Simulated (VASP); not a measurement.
# VIr3 (Pm-3m) in VASP: single point with r2SCAN

Aim: the single point of VIr3 with r2SCAN.

Everything below comes from runs of VASP 6.6.1. Logs are shortened: lines on timing, memory, paths and dates and some standing lists are left out, and cuts for length are marked.

### 1 The cell of the first run

It takes space group Pm-3m (No. 221, cubic). Conventional cell: a = 3.812 Å, b = 3.812 Å, c = 3.812 Å, α = 90.00°, β = 90.00°, γ = 90.00°. V (site symmetry m-3m) has 12 Ir at 2.70 Å within 3.6 Å. Ir (site symmetry 4/mmm) has 4 V at 2.70 Å and 8 Ir at 2.70 Å within 3.6 Å.

### 2 Single point, r2SCAN, collinear spin, ferromagnetic start

POSCAR

```
VIr3
1.0
    3.8120000000      0.0000000000      0.0000000000
    0.0000000000      3.8120000000      0.0000000000
    0.0000000000      0.0000000000      3.8120000000
V Ir
1 3
Direct
    0.0000000000      0.0000000000      0.0000000000
    0.0000000000      0.5000000000      0.5000000000
    0.5000000000      0.0000000000      0.5000000000
    0.5000000000      0.5000000000      0.0000000000
```

INCAR.step1

```
  PREC = Accurate
  ENCUT = 520
  ISMEAR = -1
  SIGMA = 0.1
  LREAL = F
  LASPH = T
  NELM = 150
  ISPIN = 2
  MAGMOM = 1 0 0 0
  LMAXMIX = 4
  NBANDS = 32
  GGA = PE
  ALGO = Normal
  EDIFF = 1E-4
  LWAVE = T
  LCHARG = F
```

INCAR.step2

```
  PREC = Accurate
  ENCUT = 520
  EDIFF = 1E-6
  ISMEAR = -1
  SIGMA = 0.1
  LREAL = F
  LASPH = T
  NELM = 150
  ALGO = Normal
  ISIF = 2
  LWAVE = F
  LCHARG = T
  ISPIN = 2
  MAGMOM = 1 0 0 0
  LORBIT = 11
  LMAXMIX = 4
  METAGGA = R2SCAN
  LMIXTAU = T
  LELF = T
  LVHAR = T
  NBANDS = 32
  ISTART = 1
```

KPOINTS

```
regular mesh
0
Gamma
  9 9 9
```

Potentials or basis: VASP PAW PBE potentials, release 64 (V_sv, Ir).

Launch:

```
> cat potpaw_PBE.64/V_sv/POTCAR potpaw_PBE.64/Ir/POTCAR > POTCAR
> cp INCAR.step1 INCAR
> mpirun -np 1 vasp_std > vasp.out
> cp INCAR.step2 INCAR
> mpirun -np 1 vasp_std > vasp.out
```

OUTCAR:

```text
PREC = Accurate
   ENCUT = 520
   EDIFF = 1E-6
   ISMEAR = -1
   LREAL = F
   LASPH = T
   NELM = 150
   ISIF = 2
   ISPIN = 2
   LORBIT = 11
   METAGGA = R2SCAN
   ISTART = 1

 ion  position               nearest neighbor table
   1  0.000  0.000  0.000-   2 2.70   3 2.70   4 2.70   2 2.70   3 2.70   2 2.70   4 2.70   2 2.70
                             3 2.70   4 2.70   3 2.70   4 2.70
   2  0.000  0.500  0.500-   1 2.70   3 2.70   4 2.70   1 2.70   4 2.70   1 2.70   3 2.70   1 2.70
                             3 2.70   4 2.70   4 2.70   3 2.70
   3  0.500  0.000  0.500-   1 2.70   2 2.70   4 2.70   1 2.70   4 2.70   2 2.70   4 2.70   4 2.70
                             1 2.70   2 2.70   1 2.70   2 2.70
   4  0.500  0.500  0.000-   1 2.70   2 2.70   3 2.70   2 2.70   3 2.70   1 2.70   3 2.70   3 2.70
                             1 2.70   2 2.70   2 2.70   1 2.70

  LATTYP: Found a simple cubic cell.
 ALAT       =     3.8120000000

  Lattice vectors:

 A1 = (   3.8120000000,   0.0000000000,   0.0000000000)
 A2 = (   0.0000000000,   3.8120000000,   0.0000000000)
 A3 = (   0.0000000000,   0.0000000000,   3.8120000000)

Analysis of symmetry for initial positions (statically):
=====================================================================
 Subroutine PRICEL returns:
 Original cell was already a primitive cell.

 Routine SETGRP: Setting up the symmetry group for a
 simple cubic supercell.

 Subroutine GETGRP returns: Found 48 space group operations
 (whereof 48 operations were pure point group operations)
 out of a pool of 48 trial point group operations.

The static configuration has the point symmetry O_h .

Analysis of symmetry for dynamics (positions and initial velocities):
=====================================================================
 Subroutine PRICEL returns:
 Original cell was already a primitive cell.

 Routine SETGRP: Setting up the symmetry group for a
 simple cubic supercell.

 Subroutine GETGRP returns: Found 48 space group operations
 (whereof 48 operations were pure point group operations)
 out of a pool of 48 trial point group operations.

The dynamic configuration has the point symmetry O_h .

Analysis of structural, dynamic, and magnetic symmetry:
=====================================================================
 Subroutine PRICEL returns:
 Original cell was already a primitive cell.

 Routine SETGRP: Setting up the symmetry group for a
 simple cubic supercell.

 Subroutine GETGRP returns: Found 48 space group operations
 (whereof 48 operations were pure point group operations)
 out of a pool of 48 trial point group operations.

The overall configuration has the point symmetry O_h .

 Subroutine INISYM returns: Found 48 space group operations
 (whereof 48 operations are pure point group operations),
 and found     1 'primitive' translations

----------------------------------------------------------------------------------------

                                     Primitive cell

  volume of cell :      55.3935

  direct lattice vectors                    reciprocal lattice vectors
     3.812000000  0.000000000  0.000000000     0.262329486  0.000000000  0.000000000
     0.000000000  3.812000000  0.000000000     0.000000000  0.262329486  0.000000000
     0.000000000  0.000000000  3.812000000     0.000000000  0.000000000  0.262329486

  length of vectors
     3.812000000  3.812000000  3.812000000     0.262329486  0.262329486  0.262329486

  position of ions in fractional coordinates (direct lattice)
     0.000000000  0.000000000  0.000000000
     0.000000000  0.500000000  0.500000000
     0.500000000  0.000000000  0.500000000
     0.500000000  0.500000000  0.000000000

  ion indices of the primitive-cell ions
   primitive index   ion index
                 1           1
                 2           2
                 3           3
                 4           4

----------------------------------------------------------------------------------------

 KPOINTS: regular mesh

Automatic generation of k-mesh.
 Grid dimensions read from file:
 generate k-points for:    9    9    9

 Generating k-lattice:

  Cartesian coordinates                     Fractional coordinates (reciprocal lattice)
     0.029147721  0.000000000  0.000000000     0.111111111  0.000000000  0.000000000
     0.000000000  0.029147721  0.000000000     0.000000000  0.111111111  0.000000000
     0.000000000  0.000000000  0.029147721     0.000000000  0.000000000  0.111111111

  Length of vectors
     0.029147721  0.029147721  0.029147721

  Shift w.r.t. Gamma in fractional coordinates (k-lattice)
     0.000000000  0.000000000  0.000000000

 Subroutine IBZKPT returns following result:
 ===========================================

 Found     35 irreducible k-points:

 Following reciprocal coordinates:
            Coordinates               Weight
  0.000000  0.000000  0.000000      1.000000
  0.111111  0.000000  0.000000      6.000000
  0.222222  0.000000  0.000000      6.000000
  0.333333  0.000000  0.000000      6.000000
  0.444444  0.000000  0.000000      6.000000
  0.111111  0.111111  0.000000     12.000000
[... 16 lines left out ...]
  0.333333  0.333333  0.111111     24.000000
  0.444444  0.333333  0.111111     48.000000
 [... further k-points ...]
   k-points           NKPTS =     35   k-points in BZ     NKDIM =     35   number of bands    NBANDS=     32
   number of dos      NEDOS =    301   number of ions     NIONS =      4
   total plane-waves  NPLWV =  21952
   dimension x,y,z NGX =    28 NGY =   28 NGZ =   28
   dimension x,y,z NGXF=    56 NGYF=   56 NGZF=   56
   ions per type =               1   3
   NGX,Y,Z   is equivalent  to a cutoff of  12.21, 12.21, 12.21 a.u.
   NGXF,Y,Z  is equivalent  to a cutoff of  24.42, 24.42, 24.42 a.u.
 SYSTEM =  unknown system
   PREC   = accura    normal or accurate (medium, high low for compatibility)
   ISTART =      1    job   : 0-new  1-cont  2-samecut
   ICHARG =      0    charge: 1-file 2-atom 10-const
   ISPIN  =      2    spin polarized calculation?
   LNONCOLLINEAR =      F non collinear calculations
   LSORBIT =      F    spin-orbit coupling
   LASPH  =      T    aspherical Exc in radial PAW
   ENCUT  =  520.0 eV  38.22 Ry    6.18 a.u.   7.09  7.09  7.09*2*pi/ulx,y,z
   NELM   =    150;   NELMIN=  2; NELMDL=  0     # of ELM steps
   EDIFF  = 0.1E-05   stopping-criterion for ELM
   LREAL  =      F    real-space projection
   EDIFFG = 0.1E-04   stopping-criterion for IOM
   NSW    =      0    number of steps for IOM
   IBRION =     -1    ionic relax: 0-MD 1-quasi-New 2-CG
   NFREE  =      0    steps in history (QN), initial steepest desc. (CG)
   ISIF   =      2    stress and relaxation
   ISYM   =      2    0-nonsym 1-usesym 2-fastsym
   POTIM  = 0.5000    time-step for ionic-motion
   TEBEG  =    0.0;   TEEND  =   0.0 temperature during run
   PSTRESS=    0.0 pullay stress
   NELECT =      40.0000    total number of electrons
   NUPDOWN=      -1.0000    fix difference up-down
   EMIN   =  10.00;   EMAX   =-10.00  energy-range for DOS
   EFERMI =   0.00;   METHOD = LEGACY
   ISMEAR =    -1;   SIGMA  =   0.10  broadening in eV -4-tet -1-fermi 0-gaus
   EFERMI_NEDOS =   21; number of points for ismear=-14 and -15
   IALGO  =     38    algorithm
   IMIX   =      4    mixing-type and parameters
     AMIX     =   0.40;   BMIX     =  1.00
     AMIX_MAG =   1.60;   BMIX_MAG =  1.00
  volume/ion in A,a.u.               =      13.85        93.45
  Fermi-wavevector in a.u.,A,eV,Ry     =   1.468730  2.775497 29.350046  2.157168
  Thomas-Fermi vector in A             =   2.584193
   LORBIT       =     11    0 simple, 1 ext, 2 COOP (PROOUT), +10 PAW based schemes
   METAGGA = R2SCAN    functional components
   LHFCALC =     F    Hartree Fock is set to
   AEXX    =    0.0000 exact exchange contribution
   IVDW    =     0    specifies the selected vdW correction
   LEPSILON=     F    determine dielectric tensor
   LRPA    =     F    only Hartree local field effects (RPA)
 spin polarized calculation
  energy-cutoff  :      520.00
  volume of cell :       55.39
 maximum number of plane-waves:      1506
   NGX = 15   NGY = 15   NGZ = 15

 number of electron      39.9999975 magnetization      -0.0000123

 Free energy of the ion-electron system (eV)
  ---------------------------------------------------
  ext. energy  EPLUGINS =         0.00000000
  ---------------------------------------------------
  free energy    TOTEN  =      -173.43255994 eV

  energy without entropy =     -173.36466876  energy(sigma->0) =     -173.39861435

 E-fermi :  10.1845     XC(G=0): -15.0979

 val. band max:       10.1831922646   @ k =   0.2222   0.0000   0.0000
 cond. band min:      10.1890180050   @ k =   0.3333   0.0000   0.0000
 fundamental gap:      0.0058257405
 Fermi energy:        10.1845120861

 spin component 1

 k-point     1 :       0.0000    0.0000    0.0000
  band No.  band energies     occupation
      1     -57.4412      1.00000
      2     -30.1324      1.00000
      3     -30.1324      1.00000
      4     -30.1324      1.00000
      5      -0.4980      1.00000
      6       2.4186      1.00000
[... 829 lines left out ...]
     31      23.0169      0.00000
     32      24.2001      0.00000

 [... further k-points ...]

 spin component 2

 k-point     1 :       0.0000    0.0000    0.0000
  band No.  band energies     occupation
      1     -57.4413      1.00000
      2     -30.1324      1.00000
      3     -30.1324      1.00000
      4     -30.1324      1.00000
      5      -0.4980      1.00000
      6       2.4186      1.00000
[... 829 lines left out ...]
     31      23.0169      0.00000
     32      24.2001      0.00000

 [... further k-points ...]

------------------------ aborting loop because EDIFF is reached ----------------------------------------

  FORCE on cell =-STRESS in cart. coord.  units (eV):
  Direction    XX          YY          ZZ          XY          YZ          ZX
  --------------------------------------------------------------------------------------
  -------------------------------------------------------------------------------------
  Total        0.4184326      0.4184326      0.4184326      0.0000000      0.0000000     -0.0000000
  in kB       12.1025660     12.1025660     12.1025660      0.0000000      0.0000000     -0.0000000
  external PRESSURE =      12.1025660 kB  Pullay stress =       0.0000000 kB

 VOLUME and BASIS-vectors are now :
 -----------------------------------------------------------------------------
  energy-cutoff  :      520.00
  volume of cell :       55.39
      direct lattice vectors                 reciprocal lattice vectors
     3.812000000  0.000000000  0.000000000     0.262329486  0.000000000  0.000000000
     0.000000000  3.812000000  0.000000000     0.000000000  0.262329486  0.000000000
     0.000000000  0.000000000  3.812000000     0.000000000  0.000000000  0.262329486

 POSITION                                       TOTAL-FORCE (eV/Angst)
 -----------------------------------------------------------------------------------
      0.00000      0.00000      0.00000         0.000000      0.000000      0.000000
      0.00000      1.90600      1.90600         0.000000      0.000000      0.000000
      1.90600      0.00000      1.90600         0.000000      0.000000      0.000000
      1.90600      1.90600      0.00000         0.000000      0.000000      0.000000
 -----------------------------------------------------------------------------------
    total drift:                               -0.000000      0.000000      0.000000

  FREE ENERGIE OF THE ION-ELECTRON SYSTEM (eV)
  ---------------------------------------------------
  free  energy   TOTEN  =      -173.4325599373 eV

  energy  without entropy=     -173.3646687570  energy(sigma->0) =     -173.39861435

 total charge

# of ion       s       p       d       tot
------------------------------------------
    1        2.282   6.245   2.927  11.454
    2        0.720   0.770   6.998   8.488
    3        0.720   0.770   6.998   8.488
    4        0.720   0.770   6.998   8.488
--------------------------------------------------
tot          4.442   8.555  23.922  36.920

 magnetization (x)

# of ion       s       p       d       tot
------------------------------------------
    1       -0.000  -0.000  -0.000  -0.000
    2        0.000   0.000   0.000   0.000
    3        0.000   0.000   0.000   0.000
    4        0.000   0.000   0.000   0.000
--------------------------------------------------
tot          0.000   0.000  -0.000  -0.000
```

Wall time 7.1 min (1 thread of Intel Xeon Platinum 8375C at 2.90GHz (Ice Lake), shared host); peak memory 0.24 GiB.

What came out:

* Free energy: -173.4326 eV
* Pressure: 1.2 GPa
* Band gap on the k mesh: zero (filled and empty bands overlap)
* Net moment: 0.00 μB per cell
* Valence electrons inside the program's atomic spheres: V 11.45; Ir 8.49

Caveat: the moments typed at the start vanished in this run; the PAW data sets were made with another functional, which shifts forces and pressure a little; spin-orbit coupling is left out, which moves the levels of the heavy elements.
